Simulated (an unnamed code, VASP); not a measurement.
# AlRu: VASP beside the unnamed code

Wanted: the spread between two codes on one cell, functional and k mesh. The cell is taken from a series of runs on this material, whose earlier steps may have relaxed, scaled, displaced or heated it; both programs get it as it stands.

Main program and level: unnamed code; plane waves, with VASP 6.6.1 beside it; PBEsol.

**1. Starting point**

It takes space group Cmmm (No. 65, orthorhombic). Conventional cell: a = 4.167 Å, b = 4.214 Å, c = 2.989 Å, α = 90.00°, β = 90.00°, γ = 90.00°. Nearest to Al lie 8 Ru at 2.56 to 2.58 Å. Ru has 8 Al at 2.56 to 2.58 Å nearest. Farther neighbours are not listed.

**2. VASP: zone-centre phonons, PBEsol**

Second derivatives magnify differences that forces hide, and they need a tight electronic threshold.

Lines of VASP's logs that name or quote its potential files are left out.

Contents of INCAR:

```
SYSTEM = AlRu
PREC = Accurate
ENCUT = 500
EDIFF = 1E-08
NELM = 120
ISMEAR = 1
SIGMA = 0.2
LREAL = .FALSE.
ALGO = Normal
GGA = PS
NBANDS = 14
LASPH = .TRUE.
LORBIT = 11
LWAVE = .FALSE.
LCHARG = .FALSE.
ISIF = 2
IBRION = 8
GGA_COMPAT = .FALSE.
KPAR = 2
```

Contents of POSCAR:

```
AlRu
1.0
    2.9628643421     -0.0166179584      0.0000000000
   -0.0166179584      2.9628643421      0.0000000000
    0.0000000000      0.0000000000      2.9890302710
Al Ru
1 1
Direct
    0.0000000000      0.0000000000      0.0000000000
    0.5000000000      0.5000000000      0.5000000000
```

Contents of KPOINTS:

```
Automatic mesh
0
Gamma
16 16 16
0 0 0
```

The projector-augmented-wave data sets are Al and Ru_pv (PBE family, release 64).

Run with:

```console
$ mpirun -np 2 vasp_std
```

Numbers of over 12 decimals in the logs are rounded to 6 here.

The program printed:

```text
[banner, memory and clock lines left out]
running    2 mpi-ranks, on    1 nodes
 distrk:  each k-point on    1 cores,    2 groups
 distr:  one band on    1 cores,    1 groups

 POSCAR found type information on POSCAR AlRu
 POSCAR found :  2 types and       2 ions
|                                                                             |
|               ----> ADVICE to this user running VASP <----                  |
|                                                                             |
|     You enforced a specific xc type in the INCAR file but a different       |
|     [... a line on the potential file left out ...]
|     I HOPE YOU KNOW WHAT YOU ARE DOING!                                     |
|                                                                             |

 LDA part: xc-table for (Slater+PW92), standard interpolation
 POSCAR, INCAR and KPOINTS ok, starting setup
 FFT: planning ... GRIDC
 FFT: planning ... GRID_SOFT
 FFT: planning ... GRID
 WAVECAR not read
 entering main loop
       N       E                     dE             d eps       ncg     rms          rms(c)
DAV:   1     0.109660420810E+03    0.10966E+03   -0.92005E+03 19012   0.109E+03
DAV:   2    -0.144784719367E+02   -0.12414E+03   -0.11859E+03 20394   0.313E+02
DAV:   3    -0.162991044289E+02   -0.18206E+01   -0.18104E+01 22482   0.401E+01
DAV:   4    -0.163139663042E+02   -0.14862E-01   -0.14859E-01 23150   0.367E+00
DAV:   5    -0.163142414413E+02   -0.27514E-03   -0.27513E-03 23570   0.439E-01    0.138E+01
DAV:   6    -0.156122962713E+02    0.70195E+00   -0.30483E+00 19068   0.201E+01    0.244E+00
DAV:   7    -0.155341462699E+02    0.78150E-01   -0.23759E-01 19830   0.576E+00    0.218E+00
DAV:   8    -0.155152907871E+02    0.18855E-01   -0.21597E-02 23628   0.119E+00    0.215E-01
DAV:   9    -0.155150657588E+02    0.22503E-03   -0.68529E-04 22730   0.176E-01    0.143E-01
DAV:  10    -0.155150557250E+02    0.10034E-04   -0.35766E-05 23550   0.692E-02    0.164E-02
DAV:  11    -0.155150538540E+02    0.18710E-05   -0.44715E-06 23778   0.255E-02    0.674E-03
DAV:  12    -0.155150534794E+02    0.37457E-06   -0.95415E-08 22836   0.320E-03    0.569E-04
DAV:  13    -0.155150534414E+02    0.38095E-07   -0.31246E-09 17388   0.572E-04    0.268E-04
DAV:  14    -0.155150534312E+02    0.10200E-07   -0.39541E-10 16752   0.177E-04    0.354E-05
DAV:  15    -0.155150534336E+02   -0.24711E-08   -0.11385E-10 15870   0.991E-05
   1 F= -.15515053E+02 E0= -.15514625E+02  d E =-.128434E-02
 Linear response reoptimize wavefunctions to high precision
DAV:   1    -0.155150534332E+02    0.39563E-09   -0.33064E-11 17466   0.514E-05
DAV:   2    -0.155150534332E+02   -0.40927E-11   -0.93159E-12 14586   0.210E-05
 Linear response DOF=           4
 Linear response progress:
  Degree of freedom:   1/  4
       N       E                     dE             d eps       ncg     rms          rms(c)
RMM:   1    -0.657624192319E-02   -0.65762E-02    0.38017E-03 61330   0.111E+00
RMM:   2    -0.608833002378E-02    0.48791E-03   -0.42681E-04 49559   0.150E-01    0.607E-02
RMM:   3    -0.604135324599E-02    0.46977E-04   -0.16040E-04 48383   0.783E-02    0.291E-02
RMM:   4    -0.611174533530E-02   -0.70392E-04   -0.81625E-05 51768   0.528E-02    0.716E-03
RMM:   5    -0.611733625892E-02   -0.55909E-05   -0.24826E-06 50052   0.148E-02    0.182E-03
RMM:   6    -0.612022896697E-02   -0.28927E-05   -0.18907E-07 56807   0.384E-03    0.822E-04
RMM:   7    -0.611911122983E-02    0.11177E-05   -0.18594E-08 53233   0.110E-03    0.117E-04
RMM:   8    -0.611938401388E-02   -0.27278E-06   -0.28211E-09 56406   0.303E-04    0.733E-05
RMM:   9    -0.611947961299E-02   -0.95599E-07   -0.84549E-10 59115   0.935E-05    0.323E-05
RMM:  10    -0.611948628810E-02   -0.66751E-08    0.60895E-10 60460   0.273E-05    0.249E-06
 first order change of Fermi-energy  -0.17317E-03
 force on displaced ion       1 direction 1 :  -8.287  -0.398   0.000
 Linear response progress:
  Degree of freedom:   2/  4
       N       E                     dE             d eps       ncg     rms          rms(c)
RMM:   1    -0.675165237465E-02   -0.67517E-02    0.45959E-03 34261   0.113E+00
RMM:   2    -0.625239750788E-02    0.49925E-03   -0.44245E-04 27837   0.153E-01    0.623E-02
RMM:   3    -0.619817185935E-02    0.54226E-04   -0.17450E-04 27096   0.814E-02    0.295E-02
RMM:   4    -0.626988255859E-02   -0.71711E-04   -0.86167E-05 28979   0.540E-02    0.732E-03
RMM:   5    -0.627541434158E-02   -0.55318E-05   -0.26833E-06 27994   0.152E-02    0.190E-03
RMM:   6    -0.627865490879E-02   -0.32406E-05   -0.22096E-07 31613   0.403E-03    0.837E-04
RMM:   7    -0.627740903704E-02    0.12459E-05   -0.21141E-08 29550   0.115E-03    0.119E-04
RMM:   8    -0.627767688773E-02   -0.26785E-06   -0.30657E-09 31293   0.312E-04    0.784E-05
RMM:   9    -0.627777483713E-02   -0.97949E-07   -0.85666E-10 33219   0.938E-05    0.314E-05
RMM:  10    -0.627778119627E-02   -0.63591E-08   -0.11305E-09 32480   0.277E-05    0.253E-06
 first order change of Fermi-energy  -0.18872E-03
 force on displaced ion       1 direction 3 :   0.000   0.000  -8.397
 Linear response progress:
  Degree of freedom:   3/  4
       N       E                     dE             d eps       ncg     rms          rms(c)
RMM:   1    -0.541824528267E+00   -0.54182E+00    0.37117E+00 34031   0.643E+01
RMM:   2    -0.650216484457E+00   -0.10839E+00   -0.11792E-01 48563   0.306E+00    0.161E-01
RMM:   3    -0.650249453945E+00   -0.32969E-04   -0.21019E-03 57493   0.360E-01    0.910E-02
RMM:   4    -0.649596024780E+00    0.65343E-03   -0.23598E-04 58140   0.147E-01    0.224E-02
RMM:   5    -0.649511879026E+00    0.84146E-04   -0.19546E-05 61755   0.374E-02    0.978E-03
RMM:   6    -0.649451837277E+00    0.60042E-04   -0.21917E-06 63772   0.117E-02    0.124E-03
RMM:   7    -0.649449689874E+00    0.21474E-05   -0.34812E-07 63125   0.289E-03    0.410E-04
RMM:   8    -0.649450431814E+00   -0.74194E-06   -0.21811E-07 64349   0.124E-03    0.131E-04
RMM:   9    -0.649451219925E+00   -0.78811E-06   -0.16978E-07 69807   0.495E-04    0.743E-05
RMM:  10    -0.649452553956E+00   -0.13340E-05   -0.66485E-08 66118   0.283E-04    0.182E-05
RMM:  11    -0.649452385787E+00    0.16817E-06   -0.47518E-08 67155   0.184E-04    0.718E-06
RMM:  12    -0.649452359326E+00    0.26461E-07   -0.23299E-08 66780   0.125E-04    0.103E-06
RMM:  13    -0.649452340642E+00    0.18684E-07   -0.21130E-08 72284   0.925E-05    0.733E-07
RMM:  14    -0.649452356622E+00   -0.15981E-07   -0.10483E-08 65659   0.780E-05    0.237E-07
RMM:  15    -0.649452360050E+00   -0.34277E-08   -0.10417E-08 59310   0.697E-05    0.208E-07
 first order change of Fermi-energy   0.88172E-03
 force on displaced ion       2 direction 1 :  -8.280  -0.395   0.000
 Linear response progress:
  Degree of freedom:   4/  4
       N       E                     dE             d eps       ncg     rms          rms(c)
RMM:   1    -0.544087465799E+00   -0.54409E+00    0.37328E+00 19334   0.642E+01
RMM:   2    -0.652039080483E+00   -0.10795E+00   -0.11746E-01 27368   0.303E+00    0.164E-01
RMM:   3    -0.652097048591E+00   -0.57968E-04   -0.20710E-03 32120   0.355E-01    0.922E-02
RMM:   4    -0.651477149315E+00    0.61990E-03   -0.23364E-04 32322   0.146E-01    0.223E-02
RMM:   5    -0.651389187305E+00    0.87962E-04   -0.19039E-05 34330   0.373E-02    0.100E-02
RMM:   6    -0.651324661668E+00    0.64526E-04   -0.18090E-06 35324   0.116E-02    0.122E-03
RMM:   7    -0.651322701040E+00    0.19606E-05   -0.13885E-07 35373   0.268E-03    0.378E-04
RMM:   8    -0.651323276783E+00   -0.57574E-06   -0.28437E-07 35804   0.104E-03    0.182E-04
RMM:   9    -0.651324341803E+00   -0.10650E-05   -0.20444E-07 36901   0.518E-04    0.703E-05
RMM:  10    -0.651325621549E+00   -0.12797E-05   -0.12107E-07 37606   0.288E-04    0.143E-05
RMM:  11    -0.651325555834E+00    0.65715E-07   -0.68243E-08 38377   0.165E-04    0.435E-06
RMM:  12    -0.651325513929E+00    0.41905E-07   -0.41495E-08 37684   0.116E-04    0.187E-06
RMM:  13    -0.651325488270E+00    0.25659E-07   -0.27662E-08 39053   0.883E-05    0.855E-07
RMM:  14    -0.651325499442E+00   -0.11173E-07   -0.18333E-08 35863   0.740E-05    0.552E-07
RMM:  15    -0.651325508056E+00   -0.86134E-08   -0.11411E-08 35374   0.666E-05    0.183E-07
 first order change of Fermi-energy   0.21232E-02
 force on displaced ion       2 direction 3 :  -0.000   0.000  -8.397
 Linear response finished
```

OUTCAR, selected parts (step 2):

```text
ion  position               nearest neighbor table
   1  0.000  0.000  0.000-   2 2.56   2 2.56   2 2.56   2 2.56   2 2.58   2 2.58   2 2.58   2 2.58

  LATTYP: Found a base centered orthorhombic cell.
 ALAT       =     4.1666215939
 B/A-ratio  =     1.0112807663
 C/A-ratio  =     0.7173750252

 Subroutine GETGRP returns: Found  8 space group operations
 (whereof  8 operations were pure point group operations)

The static configuration has the point symmetry D_2h.

 Found    657 irreducible k-points:

   k-points           NKPTS =    657   k-points in BZ     NKDIM =    657   number of bands    NBANDS=     14

   dimension x,y,z NGX =    24 NGY =   24 NGZ =   24
   dimension x,y,z NGXF=    48 NGYF=   48 NGZF=   48

   ENCUT  =  500.0 eV  36.75 Ry    6.06 a.u.   5.40  5.40  5.45*2*pi/ulx,y,z

   NELECT =      17.0000    total number of electrons

 k-points in reciprocal lattice and weights: Automatic mesh
   0.00000000  0.00000000  0.00000000       0.000
   0.06250000 -0.00000000  0.00000000       0.001
   0.12500000 -0.00000000  0.00000000       0.001
   0.18750000  0.00000000  0.00000000       0.001
   0.25000000 -0.00000000  0.00000000       0.001
   0.31250000 -0.00000000  0.00000000       0.001
   0.37500000  0.00000000  0.00000000       0.001
   0.43750000 -0.00000000  0.00000000       0.001
   0.50000000 -0.00000000  0.00000000       0.000
[...]
-0.43750000  0.43750000  0.50000000       0.000
   0.50000000  0.50000000  0.50000000       0.000

 average (electrostatic) potential at core
       1 -67.9643       2 -67.7421

  Total        0.2720852      0.2720852      0.0179162      0.2523185      0.0000000      0.0000000
  in kB       16.6140436     16.6140436      1.0939950     15.4070523      0.0000000      0.0000000
  external PRESSURE =      11.4406941 kB  Pullay stress =       0.0000000 kB

  energy-cutoff  :      500.00
  volume of cell :       26.24
      direct lattice vectors                 reciprocal lattice vectors
     2.962864342 -0.016617958  0.000000000     0.337521852  0.001893075  0.000000000
    -0.016617958  2.962864342  0.000000000     0.001893075  0.337521852  0.000000000
     0.000000000  0.000000000  2.989030271     0.000000000  0.000000000  0.334556665

 POSITION                                       TOTAL-FORCE (eV/Angst)
 -----------------------------------------------------------------------------------
      0.00000      0.00000      0.00000        -0.000000      0.000000      0.000000
      1.47312      1.47312      1.49452         0.000000      0.000000      0.000000
 -----------------------------------------------------------------------------------
    total drift:                                0.000000     -0.000000     -0.000000

 Eigenvectors and eigenvalues of the dynamical matrix
 ----------------------------------------------------

   1 f  =    9.982436 THz    62.721496 2PiTHz  332.978229 cm-1    41.284020 meV
             X         Y         Z           dx          dy          dz
      0.000000  0.000000  0.000000     0.628280    0.628280    0.000000
      1.473123  1.473123  1.494515    -0.324444   -0.324444    0.000000

   2 f  =    9.816494 THz    61.678848 2PiTHz  327.442980 cm-1    40.597737 meV
             X         Y         Z           dx          dy          dz
      0.000000  0.000000  0.000000     0.000000    0.000000    0.888416
      1.473123  1.473123  1.494515     0.000000    0.000000   -0.459040

   3 f  =    9.514377 THz    59.780596 2PiTHz  317.365466 cm-1    39.348285 meV
             X         Y         Z           dx          dy          dz
      0.000000  0.000000  0.000000     0.628238   -0.628238    0.000000
      1.473123  1.473123  1.494515    -0.324525    0.324525    0.000000

   4 f/i=    0.000150 THz     0.000941 2PiTHz    0.004996 cm-1     0.000619 meV
             X         Y         Z           dx          dy          dz
      0.000000  0.000000  0.000000     0.000000    0.000000   -0.459040
      1.473123  1.473123  1.494515     0.000000    0.000000   -0.888416

   5 f/i=    0.000842 THz     0.005288 2PiTHz    0.028072 cm-1     0.003480 meV
             X         Y         Z           dx          dy          dz
      0.000000  0.000000  0.000000    -0.324525    0.324525    0.000000
      1.473123  1.473123  1.494515    -0.628238    0.628238    0.000000

   6 f/i=    0.002165 THz     0.013602 2PiTHz    0.072212 cm-1     0.008953 meV
             X         Y         Z           dx          dy          dz
      0.000000  0.000000  0.000000     0.324444    0.324444    0.000000
      1.473123  1.473123  1.494515     0.628280    0.628280    0.000000

 ELASTIC MODULI CONTR FROM IONIC RELAXATION (kBar)
 Direction    XX          YY          ZZ          XY          YZ          ZX
 --------------------------------------------------------------------------------
 XX           0.0000      0.0000      0.0000      0.0000      0.0000      0.0000
 YY           0.0000      0.0000      0.0000      0.0000      0.0000      0.0000
 ZZ           0.0000      0.0000      0.0000      0.0000      0.0000      0.0000
 XY           0.0000      0.0000      0.0000      0.0000      0.0000      0.0000
 YZ           0.0000      0.0000      0.0000      0.0000      0.0000      0.0000
 ZX           0.0000      0.0000      0.0000      0.0000      0.0000      0.0000
 --------------------------------------------------------------------------------
```

This run has no spin polarisation. Its electron count is odd, so without a moment it is a metal by construction. The PAW data sets were made with PBE, which is usual practice but a small mismatch for other functionals.

(Continued in part 2 of 2.)

[Lines on the potential files, build, host, timing and source positions are cut from VASP's logs without a mark.]

[Logs are printed without paths, hosts, clocks, repeated set-up lines and the standing remarks that a program may print on its own settings, such as how far it seeks lower states.]

[Hosts, paths, dates, database ids (printed as entryN), source tags and the programs' standing remarks are cut or masked in the printed files.]

[VASP runs that did not converge can be left out without a line of their own.]
